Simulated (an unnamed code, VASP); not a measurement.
# Ca2Ge in two plane-wave programs, part 2 of 2

Wanted: the spread between two codes on one cell, functional and k mesh. The cell is taken from a series of VASP runs on this material, whose earlier steps may have relaxed, scaled or displaced it; both programs get it as it stands.

VASP 6.6.1 and the unnamed code.

So far. Step 3 (VASP: band structure, LDA, spin-orbit coupling): The run ends at a pressure of -2.66 GPa.

## Step 4: Side by side

Known differences besides the potentials themselves: spin-orbit coupling enters by fully relativistic files in the unnamed code and inside the spheres in VASP; the two LDA forms differ slightly; the cutoff is 420 eV in the unnamed code and 410 eV in VASP; VASP's log shows a relativistic correction to its local exchange, the unnamed code's none. Total energies have different zeros and are not compared.

Both answers:

```
                     quantity  unnamed  VASP  difference
               pressure (GPa)   -2.62  -2.66       +0.04
gap over the path points (eV)   0.516  0.512      +0.004
```

Levels at points of the path, from each program's valence-band top (eV; 8 filled, then empty):

```
k (reciprocal lattice)                                                                        unnamed                                                                           VASP
     0.000 0.000 0.000  -7.34 -7.34 -0.50 -0.50 -0.39 -0.39 -0.39 -0.39 1.14 1.14 1.78 1.78 1.78 1.78  -7.33 -7.33 -0.51 -0.51 -0.40 -0.40 -0.40 -0.40 1.15 1.15 1.78 1.78 1.78 1.78
     0.167 0.000 0.167  -7.18 -7.18 -1.19 -1.19 -0.36 -0.36 -0.29 -0.29 1.71 1.71 1.92 1.92 2.43 2.43  -7.17 -7.17 -1.19 -1.19 -0.37 -0.37 -0.30 -0.30 1.70 1.70 1.92 1.92 2.44 2.44
     0.333 0.000 0.333  -6.82 -6.82 -1.85 -1.85 -0.16 -0.16 -0.09 -0.09 1.04 1.04 2.16 2.16 2.24 2.24  -6.81 -6.81 -1.85 -1.85 -0.16 -0.16 -0.10 -0.10 1.04 1.04 2.16 2.16 2.23 2.23
     0.500 0.000 0.500    -6.63 -6.63 -2.02 -2.02 -0.07 -0.07 0.00 0.00 0.52 0.52 1.61 1.61 2.42 2.42    -6.61 -6.61 -2.02 -2.02 -0.07 -0.07 0.00 0.00 0.51 0.51 1.61 1.61 2.42 2.42
     0.500 0.083 0.583  -6.63 -6.63 -1.93 -1.93 -0.29 -0.29 -0.14 -0.14 0.69 0.69 1.83 1.83 2.46 2.46  -6.61 -6.61 -1.94 -1.94 -0.29 -0.29 -0.14 -0.14 0.68 0.68 1.83 1.83 2.45 2.45
     0.500 0.183 0.683  -6.63 -6.63 -1.60 -1.60 -0.88 -0.88 -0.31 -0.31 1.01 1.01 2.29 2.29 2.54 2.54  -6.61 -6.61 -1.61 -1.61 -0.88 -0.88 -0.31 -0.31 1.00 1.00 2.29 2.29 2.53 2.53
     0.500 0.250 0.750  -6.63 -6.63 -1.30 -1.30 -1.24 -1.24 -0.34 -0.34 1.09 1.09 2.48 2.48 2.49 2.49  -6.61 -6.61 -1.30 -1.30 -1.24 -1.24 -0.34 -0.34 1.09 1.09 2.48 2.48 2.49 2.49
     0.450 0.300 0.750  -6.63 -6.63 -1.50 -1.50 -1.05 -1.05 -0.26 -0.26 1.06 1.06 2.38 2.38 2.56 2.56  -6.62 -6.62 -1.50 -1.50 -1.05 -1.05 -0.26 -0.26 1.05 1.05 2.38 2.38 2.56 2.56
     0.408 0.342 0.750  -6.64 -6.64 -1.61 -1.61 -0.97 -0.97 -0.10 -0.10 0.97 0.97 2.30 2.30 2.60 2.60  -6.62 -6.62 -1.61 -1.61 -0.97 -0.97 -0.10 -0.10 0.97 0.97 2.30 2.30 2.60 2.60
     0.350 0.350 0.700  -6.66 -6.66 -1.48 -1.48 -1.16 -1.16 -0.05 -0.05 1.07 1.07 2.44 2.44 2.69 2.69  -6.64 -6.64 -1.48 -1.48 -1.16 -1.16 -0.05 -0.05 1.07 1.07 2.44 2.44 2.69 2.69
```

Among the levels compared at these points, filled levels agree within 16 meV and empty ones within 13 meV.

## Step 5: VASP: single point, LDA, spin-orbit coupling

With cell and atoms fixed, the geometry can't cause a difference; cores, projectors, grids and the points listed under the comparison can.

INCAR reads:

```
SYSTEM = Ca2Ge
PREC = Accurate
ENCUT = 410
EDIFF = 1E-08
NELM = 100
ISMEAR = 0
SIGMA = 0.02
LREAL = .FALSE.
ALGO = Normal
GGA = CA
LNONCOLLINEAR = .TRUE.
MAGMOM = 0 0 0 0 0 0 0 0 0
NBANDS = 46
GGA_COMPAT = .FALSE.
LASPH = .TRUE.
LSORBIT = .TRUE.
LORBIT = 11
LWAVE = .FALSE.
LCHARG = .FALSE.
KPAR = 4
```

POSCAR reads:

```
Ca2Ge
1.0
    0.0000000000      3.5937050000      3.5937050000
    3.5937050000      0.0000000000      3.5937050000
    3.5937050000      3.5937050000      0.0000000000
Ca Ge
2 1
Direct
    0.7500000000      0.7500000000      0.7500000000
    0.2500000000      0.2500000000      0.2500000000
    0.0000000000      0.0000000000      0.0000000000
```

KPOINTS reads:

```
Automatic mesh
0
Gamma
8 8 8
0 0 0
```

KPOINTS_OPT reads:

```
points round the band edges
26
Reciprocal
  0.5000000000   0.0000000000   0.5000000000 1
  0.5000000000   0.5000000000   0.0000000000 1
  0.5000000000  -0.0045756473   0.4954243527 1
  0.5000000000   0.0045756473   0.5045756473 1
  0.4954243527   0.0000000000   0.4954243527 1
  0.5045756473  -0.0000000000   0.5045756473 1
  0.4954243527  -0.0045756473   0.5000000000 1
  0.5045756473   0.0045756473   0.5000000000 1
  0.5000000000  -0.0171586774   0.4828413226 1
  0.5000000000   0.0171586774   0.5171586774 1
  0.4828413226   0.0000000000   0.4828413226 1
  0.5171586774  -0.0000000000   0.5171586774 1
  0.4828413226  -0.0171586774   0.5000000000 1
  0.5171586774   0.0171586774   0.5000000000 1
  0.5000000000   0.4954243527  -0.0045756473 1
  0.5000000000   0.5045756473   0.0045756473 1
  0.4954243527   0.5000000000  -0.0045756473 1
  0.5045756473   0.5000000000   0.0045756473 1
  0.4954243527   0.4954243527   0.0000000000 1
  0.5045756473   0.5045756473  -0.0000000000 1
  0.5000000000   0.4828413226  -0.0171586774 1
  0.5000000000   0.5171586774   0.0171586774 1
  0.4828413226   0.5000000000  -0.0171586774 1
  0.5171586774   0.5000000000   0.0171586774 1
  0.4828413226   0.4828413226   0.0000000000 1
  0.5171586774   0.5171586774  -0.0000000000 1
```

PAW data sets: Ca_sv and Ge_d (LDA family, release 64).

Command:

```
$ mpirun -np 4 vasp_ncl
```

Numbers of over 12 decimals in the logs are rounded to 6 here.

The program printed:

```text
[... set-up lines as in an earlier step ...]
 entering main loop
       N       E                     dE             d eps       ncg     rms          rms(c)
[... 12 cycles as in an earlier step ...]
DAV:  13    -0.115448143344E+02    0.22338E-06   -0.93296E-06  3658   0.232E-02    0.196E-03
DAV:  14    -0.115448145556E+02   -0.22117E-06   -0.14638E-06  4448   0.770E-03    0.127E-03
DAV:  15    -0.115448145792E+02   -0.23679E-07   -0.65128E-08  3602   0.202E-03    0.490E-04
DAV:  16    -0.115448145776E+02    0.16344E-08   -0.10793E-08  2584   0.100E-03
   1 F= -.11544815E+02 E0= -.11544815E+02  d E =-.169301E-14  mag=     0.0000    -0.0000    -0.0000
 Start KPOINTS_OPT (optional k-point list driver)
k-point batch [1-26\26]
       N       E                     dE             ncg
DAV:   1    -0.574508001982E+04   -0.27617E+05     2892
DAV:   2    -0.140795396995E+05   -0.83345E+04     2424
DAV:   3    -0.152798564330E+05   -0.12003E+04     2986
DAV:   4    -0.154236001053E+05   -0.14374E+03     3920
[...]
DAV:  10    -0.154312375817E+05   -0.11375E-05     3488
DAV:  11    -0.154312375818E+05   -0.85167E-07     2712
DAV:  12    -0.154312375818E+05   -0.53569E-08     2432
```

Hardware: 4 MPI ranks of AMD EPYC 7R43 (Zen 3), shared host.

OUTCAR, selected parts (step 5):

```text
  Total       -1.5196926     -1.5196926     -1.5196926     -0.0000000     -0.0000000      0.0000000
  in kB      -26.2306512    -26.2306512    -26.2306512     -0.0000000     -0.0000000      0.0000000
  external PRESSURE =     -26.2306512 kB  Pullay stress =       0.0000000 kB

 POSITION                                       TOTAL-FORCE (eV/Angst)
 -----------------------------------------------------------------------------------
      5.39056      5.39056      5.39056        -0.000000     -0.000000     -0.000000
      1.79685      1.79685      1.79685         0.000000      0.000000      0.000000
      0.00000      0.00000      0.00000        -0.000000      0.000000     -0.000000
 -----------------------------------------------------------------------------------
    total drift:                                0.000000      0.000000      0.000000

  FREE ENERGIE OF THE ION-ELECTRON SYSTEM (eV)
  ---------------------------------------------------
  free  energy   TOTEN  =       -11.5448145776 eV

  energy  without entropy=      -11.5448145776  energy(sigma->0) =      -11.54481458

 magnetization (x)
# of ion       s       p       d       tot
------------------------------------------
    1       -0.000  -0.000   0.000  -0.000
    2        0.000  -0.000   0.000   0.000
    3        0.000   0.000   0.000   0.000
--------------------------------------------------
tot          0.000  -0.000   0.000  -0.000

 magnetization (y)
# of ion       s       p       d       tot
------------------------------------------
    1        0.000   0.000   0.000   0.000
    2        0.000   0.000   0.000   0.000
    3        0.000   0.000  -0.000  -0.000
--------------------------------------------------
tot          0.000   0.000  -0.000   0.000

 magnetization (z)
# of ion       s       p       d       tot
------------------------------------------
    1        0.000  -0.000   0.000  -0.000
    2        0.000  -0.000   0.000   0.000
    3       -0.000  -0.000  -0.000  -0.000
--------------------------------------------------
tot          0.000  -0.000  -0.000   0.000

[... 2 parts as in an earlier step ...]

[... 1 further part left out ...]
[key lines of the parts left out:]
E-fermi :   2.1346
```

The run ends at a pressure of -2.62 GPa.

## Step 6: unnamed code: single point, LDA, spin-orbit coupling

The same cell, functional (in two slightly different forms), mesh and smearing now go to the unnamed code, which takes its cutoff from its data sets.

The cell is taken from a series of VASP runs on this material, whose earlier steps may have relaxed, scaled or displaced it; both programs get it as it stands.

input.yaml reads:

```yaml
crystal:
  lattice:
    - [0.0, 3.593705, 3.593705]
    - [3.593705, 0.0, 3.593705]
    - [3.593705, 3.593705, 0.0]
  atoms:
    - { symbol: Ca, position: [0.75, 0.75, 0.75] }
    - { symbol: Ca, position: [0.25, 0.25, 0.25] }
    - { symbol: Ge, position: [0.0, 0.0, 0.0] }
hamiltonian:
  xc: lda
  pseudopotentials: { kind: paw_fr }
magnetization:
  noncollinear: true
  spin_orbit: true
kpoints:
  mp_grid: { grid: [8, 8, 8] }
scf:
  occupations: { method: gaussian, width: 0.02 }
  n_extra_bands: 8
output:
  forces: true
  stress: true
  eigenvalues: true
```

Command:

```
$ dft run input.yaml --threads 2 --pin off --max-ram 4608MiB --backend cpu --events-out ev --progress --plain --runs-dir out
```

The program printed:

```text
[...]
Crystal: 3 atoms, lattice volume = 92.823 Å³
Basis set: ecut = 420 eV, 1837 PW (Γ)
Bands: 42, of which v1, the nominal top of the filled ones, is band 34 counted from 1 (33 counted from 0)
Symmetry: 48 space group operations + 48 with time reversal
[...]
k-points: 29 of 512
[...]
k-point 0: bands = [... 30 lower, 5.1826, 5.1826, 5.1826, 5.1826, 6.7107, 6.7107, 7.3564, 7.3564, ... 4 higher]
  k-point 1: bands = [... 30 lower, 5.1582, 5.1582, 5.2295, 5.2295, 7.3336, 7.3336, 7.4004, 7.4004, ... 4 higher]
  k-point 2: bands = [... 30 lower, 5.2644, 5.2644, 5.3451, 5.3451, 7.5437, 7.5437, 7.5458, 7.5458, ... 4 higher]
  k-point 28: bands = [... 30 lower, 4.3311, 4.3311, 5.2299, 5.2299, 6.6684, 6.6684, 8.0579, 8.0579, ... 4 higher]
[key lines of the parts left out:]
SCF converged after 7 iterations
Magnetization: |M| = 0.0000 μB,  M = (+0.0000, +0.0000, +0.0000) μB
Free energy (F): -7763.009204 eV
Fermi energy:    5.832128 eV
P = ⅓ Tr σ = -2.6189 GPa (-26.189 kbar)
```

The job ended after 5.8 s (2 threads of Intel Xeon at 2.60GHz (Ice Lake), shared host; peak memory 0.62 GiB).

The run ends at a pressure of -2.62 GPa.

## Step 7: Differences

Both answers:

```
              quantity  unnamed  VASP  difference
        pressure (GPa)   -2.62  -2.62        0.00
gap on the k mesh (eV)   0.516  0.512      +0.004
```

A gap on the mesh is an upper bound, since the band edges may lie between its points. The unnamed code's pressure holds a Pulay correction of 0.01 GPa; VASP's holds none.

## Step 8: Results

| Item | Value |
| --- | --- |
| difference in gap over the path points (band structure, LDA, spin-orbit coupling) | 0.0041 eV |
| difference in gap on the k mesh (single point, LDA, spin-orbit coupling) | 0.0041 eV |

The difference in gap over the path points is 0.0041 eV (band structure, LDA, spin-orbit coupling), within the 0.08 eV picked in this series as the mark of a large difference. 3 further runs of this series are not shown here. Such differences can come from data sets, numerical settings and the points named under the comparisons, not from the functional's error against experiment.

[Lines on the potential files, build, host, timing and source positions are cut from VASP's logs without a mark.]

[Logs are printed without paths, hosts, clocks, repeated set-up lines and the standing remarks that a program may print on its own settings, such as how far it seeks lower states.]

[Hosts, paths, dates, database ids (printed as entryN), source tags and the programs' standing remarks are cut or masked in the printed files.]
